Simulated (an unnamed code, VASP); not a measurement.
**Si: VASP beside the unnamed code**

```xyz
2
Lattice="0.0000 2.9381 2.5400 2.9381 0.0000 2.5400 2.9381 2.9381 0.0000" Properties=species:S:1:pos:R:3 pbc="T T T"
Si    2.9381    2.9381    2.5400
Si    4.4071    4.4071    3.8100
```

Alike in both runs: task single point; functional PBE; k mesh 10 × 10 × 10; occupations gaussian, width 0.05 eV; no spin polarisation.

```csv
,VASP,unnamed code
version,VASP 6.6.1,unnamed code
potentials or method,"VASP PAW PBE potentials, release 64 (Si), cutoff 520 eV","scalar-relativistic, plane waves, PAW"
valence electrons in the cell,8,8
```

|  | VASP | unnamed code | unnamed code less VASP |
| --- | --- | --- | --- |
| gap on the k mesh at the Fermi level (eV) | none | none | - |
| pressure (GPa) | -5.8 | -5.8 | +0.04 |
| traceless stress, the component that is largest in VASP (GPa) | 6.90 | 6.89 | -0.017 |

A gap of «none» marks a metal or a gap that the smearing closes. The functional is the same, so the differences come from potentials, cutoffs and numerics.

How long it took:

|  | VASP | unnamed code |
| --- | --- | --- |
| wall time | not given | 1 s |
| run on | 1 core | 1 thread |
| processor | AMD EPYC 9R45 (Zen 5) | AMD EPYC 9R45 (Zen 5) |
| launch command | `mpirun -np 1 vasp_std > vasp.out` | `dft run input.yaml --threads 1 --pin off --max-ram 2048MiB --backend cpu --events-out ev --progress --plain --runs-dir out` |

Each time is that of a single run on a shared host, so it is rough. A time includes anything else that the run computed. The unnamed code was a development build.
